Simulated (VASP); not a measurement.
# Ruthenium: structure and properties in VASP

Aim: relax Ruthenium with PBEsol, compute its properties on that cell and hold them against experiment. The steps: full relaxation (PBEsol), second relaxation, density, ELF and potential (PBEsol), bands along the symmetry lines (PBEsol), total and projected DOS (PBEsol), zone-centre phonons (PBEsol) and field gradients at the nuclei (PBEsol). Left out of this account: 1 further run (vcrelax: a spoilt try). The start is a cell from a database of measured crystal structures.

Method: PBEsol; plane waves and PAW (Ru_pv), in VASP 6.6.1.

Experimental background.

For Ru, hexagonal close-packed (bulk Ru, literature reference value), “A solution for 4-propylguaiacol hydrodeoxygenation without ring saturation” (2024, pmc:11283461) quotes earlier work: lattice constant a (a = b of bulk hcp Ru, quoted experimental value) 2.706 Å [Quoted literature experimental value in the paper's computational methods; no source or …].

## 1. Set-up

Before any relaxation, the start is as follows. It takes space group P6_3/mmc (No. 194, hexagonal). The conventional cell has a = 2.706 Å, b = 2.706 Å, c = 4.282 Å, α = 90.00°, β = 90.00°, γ = 120.00°. Ru has 12 Ru at 2.65 to 2.71 Å nearest.

As a file:

```
Ru
1.0
     2.70580    0.00000    0.00000
    -1.35290    2.34329    0.00000
     0.00000    0.00000    4.28190
Ru
2
Direct
  0.33333 0.66667 0.25000
  0.66667 0.33333 0.75000
```

## 2. Full relaxation (PBEsol)

The start need not lie at this functional's minimum. ISIF = 3 frees volume, shape and positions, and EDIFFG sets the threshold on forces and stress at which the search stops. PBEsol restores the gradient expansion of exchange and is tuned for the cells of solids.

File INCAR:

```
SYSTEM = Ru
PREC = Accurate
ENCUT = 400
EDIFF = 1E-06
NELM = 100
ISMEAR = 1
SIGMA = 0.2
LREAL = .FALSE.
ALGO = Normal
GGA = PS
NBANDS = 20
LASPH = .TRUE.
LORBIT = 11
LWAVE = .FALSE.
LCHARG = .FALSE.
KPAR = 2
IBRION = 2
NSW = 60
ISIF = 3
EDIFFG = -0.01
```

File POSCAR:

```
Ru
1.0
    2.7058000000      0.0000000000      0.0000000000
   -1.3529000000      2.3432915376      0.0000000000
    0.0000000000      0.0000000000      4.2819000000
Ru
2
Direct
    0.3333333333      0.6666666667      0.2500000000
    0.6666666667      0.3333333333      0.7500000000
```

File KPOINTS:

```
Automatic mesh
0
Gamma
9 9 5
0 0 0
```

The projector-augmented-wave data sets are Ru_pv (PBE family, release 64).

Run with:

```console
> mpirun -np 2 vasp_std
```

Log:

```text
[banner, memory and clock lines left out]
running    2 mpi-ranks, on    1 nodes
 distrk:  each k-point on    1 cores,    2 groups
 distr:  one band on    1 cores,    1 groups

 POSCAR found type information on POSCAR Ru
 POSCAR found :  1 types and       2 ions
|                                                                             |
|               ----> ADVICE to this user running VASP <----                  |
|                                                                             |
|     You enforced a specific xc type in the INCAR file but a different       |
|     [... a line on the potential file left out ...]
|     I HOPE YOU KNOW WHAT YOU ARE DOING!                                     |
|                                                                             |

 LDA part: xc-table for (Slater+PW92), standard interpolation
 POSCAR, INCAR and KPOINTS ok, starting setup
 FFT: planning ... GRIDC
 FFT: planning ... GRID_SOFT
 FFT: planning ... GRID
 WAVECAR not read
 entering main loop
       N       E                     dE             d eps       ncg     rms          rms(c)
DAV:   1     0.244225538856E+03    0.24423E+03   -0.15551E+04  1440   0.130E+03
DAV:   2    -0.170504410582E+02   -0.26128E+03   -0.25401E+03  1500   0.414E+02
DAV:   3    -0.219378739038E+02   -0.48874E+01   -0.48523E+01  1648   0.635E+01
DAV:   4    -0.219754658631E+02   -0.37592E-01   -0.37568E-01  1820   0.532E+00
DAV:   5    -0.219760494821E+02   -0.58362E-03   -0.58216E-03  1652   0.566E-01    0.193E+01
DAV:   6    -0.204643793058E+02    0.15117E+01   -0.34706E+00  1652   0.187E+01    0.478E+00
DAV:   7    -0.203669449539E+02    0.97434E-01   -0.56947E-01  1664   0.564E+00    0.897E-01
DAV:   8    -0.203595002523E+02    0.74447E-02   -0.28331E-02  1632   0.113E+00    0.391E-01
DAV:   9    -0.203575204040E+02    0.19798E-02   -0.34354E-03  1632   0.663E-01    0.577E-02
DAV:  10    -0.203574950116E+02    0.25392E-04   -0.25697E-04  1628   0.157E-01    0.256E-02
DAV:  11    -0.203574970760E+02   -0.20643E-05   -0.85871E-06  1716   0.279E-02    0.218E-03
DAV:  12    -0.203574970934E+02   -0.17449E-07   -0.27876E-07   992   0.503E-03
   1 F= -.20357497E+02 E0= -.20357202E+02  d E =-.203575E+02
 curvature:   0.00 expect dE= 0.000E+00 dE for cont linesearch  0.000E+00
 trial: gam= 0.00000 g(F)=  0.323E-47 g(S)=  0.116E+00 ort = 0.000E+00 (trialstep = 0.100E+01)
 search vector abs. value=  0.116E+00
 bond charge predicted
       N       E                     dE             d eps       ncg     rms          rms(c)
DAV:   1    -0.238223650000E+02   -0.34649E+01   -0.79414E+01  1528   0.980E+01    0.234E+01
DAV:   2    -0.203329066314E+02    0.34895E+01   -0.91683E+00  1480   0.309E+01    0.314E+00
DAV:   3    -0.201763781719E+02    0.15653E+00   -0.65663E-01  1596   0.750E+00    0.306E+00
DAV:   4    -0.202044525600E+02   -0.28074E-01   -0.75686E-02  1576   0.153E+00    0.117E+00
DAV:   5    -0.202098455848E+02   -0.53930E-02   -0.45909E-03  1684   0.555E-01    0.139E-01
DAV:   6    -0.202097418586E+02    0.10373E-03   -0.42877E-04  1580   0.219E-01    0.360E-02
DAV:   7    -0.202097191370E+02    0.22722E-04   -0.80701E-05  1612   0.859E-02    0.106E-02
DAV:   8    -0.202097190945E+02    0.42507E-07   -0.11616E-06  1072   0.106E-02
   2 F= -.20209719E+02 E0= -.20209173E+02  d E =0.147778E+00
[...]
3 F= -.20371351E+02 E0= -.20371014E+02  d E =-.138541E-01
[...]
4 F= -.20371364E+02 E0= -.20371025E+02  d E =-.138665E-01
[...]
5 F= -.20371365E+02 E0= -.20371088E+02  d E =-.166028E-05
 trial-energy change:   -0.000002  1 .order   -0.000003   -0.000026    0.000019
 step:   0.4873(harm=  0.4873)  dis= 0.00000  next Energy=   -20.371371 (dE=-0.741E-05)
 bond charge predicted
       N       E                     dE             d eps       ncg     rms          rms(c)
DAV:   1    -0.203714032468E+02   -0.38566E-04   -0.12140E-03  1472   0.276E-01    0.357E-02
DAV:   2    -0.203713760826E+02    0.27164E-04   -0.37797E-05  1492   0.524E-02    0.138E-02
DAV:   3    -0.203713705528E+02    0.55299E-05   -0.14295E-05  1548   0.259E-02    0.358E-03
DAV:   4    -0.203713704399E+02    0.11286E-06   -0.38084E-07   792   0.722E-03
   6 F= -.20371370E+02 E0= -.20371067E+02  d E =-.686264E-05
 curvature:  -0.24 expect dE=-0.141E-06 dE for cont linesearch -0.114E-06
 trial: gam= 0.00000 g(F)=  0.492E-47 g(S)=  0.579E-06 ort =-0.377E-05 (trialstep = 0.775E+00)
 search vector abs. value=  0.579E-06
 reached required accuracy - stopping structural energy minimisation
```

It took 11 s on 2 MPI ranks of Intel Xeon 6975P-C (Granite Rapids), shared host; peak memory 0.25 GiB; 20 s of CPU time.

The logs omit lines about the potential files and the build; timing stands in the text.

From OUTCAR (step 2):

```text
ion  position               nearest neighbor table
   1  0.333  0.667  0.250-   2 2.65   2 2.65   2 2.65   2 2.65   2 2.65   2 2.65
   2  0.667  0.333  0.750-   1 2.65   1 2.65   1 2.65   1 2.65   1 2.65   1 2.65

  LATTYP: Found a hexagonal cell.
 ALAT       =     2.7058000000
 C/A-ratio  =     1.5824894671

 Subroutine GETGRP returns: Found 24 space group operations
 (whereof 12 operations were pure point group operations)

The static configuration has the point symmetry D_3d.
 The point group associated with its full space group is D_6h.

 Found     36 irreducible k-points:

   k-points           NKPTS =     36   k-points in BZ     NKDIM =     36   number of bands    NBANDS=     20

   dimension x,y,z NGX =    18 NGY =   18 NGZ =   28
   dimension x,y,z NGXF=    36 NGYF=   36 NGZF=   56

   ENCUT  =  400.0 eV  29.40 Ry    5.42 a.u.   4.41  4.41  6.98*2*pi/ulx,y,z

   NELECT =      28.0000    total number of electrons

 k-points in reciprocal lattice and weights: Automatic mesh
   0.00000000  0.00000000  0.00000000       0.002
   0.11111111 -0.00000000  0.00000000       0.015
   0.22222222  0.00000000  0.00000000       0.015
   0.33333333  0.00000000  0.00000000       0.015
   0.44444444  0.00000000  0.00000000       0.015
   0.11111111  0.11111111  0.00000000       0.015
   0.22222222  0.11111111  0.00000000       0.030
   0.33333333  0.11111111  0.00000000       0.030
   0.44444444  0.11111111  0.00000000       0.015
[...]
0.33333333  0.22222222  0.40000000       0.059
   0.33333333  0.33333333  0.40000000       0.010

 average (electrostatic) potential at core
       1 -66.7645       2 -66.7645

 E-fermi :  13.2144

 k-point     1 :       0.0000    0.0000    0.0000
  band No.  band energies     occupation
    ...
     11      10.5927      2.00000
     12      11.1062      2.00000
     13      11.1062      2.00000
     14      11.6695      2.00000
     15      11.6695      2.00000
     16      14.3368     -0.00000
     17      14.3368     -0.00000
     18      14.3713     -0.00000
     19      23.3103      0.00000
     20      23.3453      0.00000

 k-point     2 :       0.1111   -0.0000    0.0000
  band No.  band energies     occupation
    ...
     12      11.1198      2.00000
     13      11.1552      2.00000
     14      11.3955      2.00000
     15      11.4567      2.00000
     16      12.3884      2.00000
     17      14.5043     -0.00000
     18      17.0377     -0.00000
     19      23.3025      0.00000
     20      23.3458      0.00000

 k-point     3 :       0.2222    0.0000    0.0000
  band No.  band energies     occupation
    ...
     12      10.8314      2.00000
     13      11.6460      2.00000
     14      11.8398      2.00000
     15      12.0992      2.00000
     16      12.4252      2.00000
     17      14.7974     -0.00000
     18      19.9359      0.00000
     19      23.2380      0.00000
     20      23.3456      0.00000

  Total        0.0031150      0.0031150     -0.0021449      0.0000000      0.0000000      0.0000000
  in kB        0.1878792      0.1878792     -0.1293672      0.0000000      0.0000000      0.0000000
  external PRESSURE =       0.0821304 kB  Pullay stress =       0.0000000 kB

  energy-cutoff  :      400.00
  volume of cell :       26.56
      direct lattice vectors                 reciprocal lattice vectors
     2.686137968  0.000000000  0.000000000     0.372281697  0.214936938 -0.000000000
    -1.343068984  2.326263718 -0.000000000    -0.000000000  0.429873875 -0.000000000
    -0.000000000  0.000000000  4.251120792    -0.000000000  0.000000000  0.235232083

 POSITION                                       TOTAL-FORCE (eV/Angst)
 -----------------------------------------------------------------------------------
     -0.00000      1.55084      1.06278         0.000000     -0.000000      0.000000
      1.34307      0.77542      3.18834        -0.000000      0.000000      0.000000
 -----------------------------------------------------------------------------------
    total drift:                               -0.000000      0.000000     -0.000000

  FREE ENERGIE OF THE ION-ELECTRON SYSTEM (eV)
  ---------------------------------------------------
  free  energy   TOTEN  =       -20.3713704399 eV

  energy  without entropy=      -20.3704613644  energy(sigma->0) =      -20.37106741

 reached required accuracy - stopping structural energy minimisation

 total charge
# of ion       s       p       d       tot
------------------------------------------
    1        0.413   6.335   5.962  12.709
    2        0.413   6.335   5.962  12.709
--------------------------------------------------
tot          0.825  12.669  11.923  25.418

[... 3 further parts left out ...]
```

The k-mesh is coarse for a metal. The PAW data sets were made with PBE, which is usual practice but a small mismatch for other functionals. The run keeps the 24 symmetry operations of its start, so it cannot find a distortion of lower symmetry.

Step by step:

```csv
step,energy less that of the first step (eV),largest force (eV/Å),pressure (GPa),volume (Å³)
1,0.0000,0.0000,-7.47,27.15
2,0.1478,0.0000,30.29,24.74
3,-0.0139,0.0000,-0.26,26.58
4,-0.0139,0.0000,0.01,26.56
5,-0.0139,0.0000,-0.02,26.56
6,-0.0139,0.0000,0.01,26.56
```

```csv
"conventional cell, symmetrised",before,after,change
a (Å),2.706,2.686,-0.7 %
b (Å),2.706,2.686,-0.7 %
c (Å),4.282,4.251,-0.7 %
volume (Å³/atom),13.57,13.28,-2.2 %
```

The relaxed structure:

```xyz
2
Lattice="2.6861 0.0000 0.0000 -1.3431 2.3263 0.0000 0.0000 0.0000 4.2511" Properties=species:S:1:pos:R:3 pbc="T T T"
Ru    0.0000    1.5508    1.0628
Ru    1.3431    0.7754    3.1883
```

Numbers from this step:

* electrons: 28
* bands: 20
* irreducible k-points: 36
* symmetry operations: 24
* free energy (TOTEN): -20.37 eV
* energy at zero smearing: -20.37 eV
* Fermi energy: 13.21 eV
* pressure: 0.008213 GPa
* metallic: yes
* SCF cycles over all ionic steps: 40

It ends with forces that vanish by symmetry and a pressure of 0.01 GPa. The volume lies -2.2 % from that of the database's start, which holds the thermal and zero-point expansion of its experiment.

(Part 1 of 4 ends here.)

[Lines on the potential files, build, host, timing and source positions are cut from VASP's logs without a mark.]

[Logs are printed without paths, hosts, clocks, repeated set-up lines and the standing remarks that a program may print on its own settings, such as how far it seeks lower states.]

[Hosts, paths, dates, database ids (printed as entryN), source tags and the programs' standing remarks are cut or masked in the printed files.]

[A measured line is paired with the nearest computed mode of its activity, which favours agreement.]

[In band tables of VASP the shares of atoms and orbitals are scaled to a sum of 1 inside the atoms' spheres.]
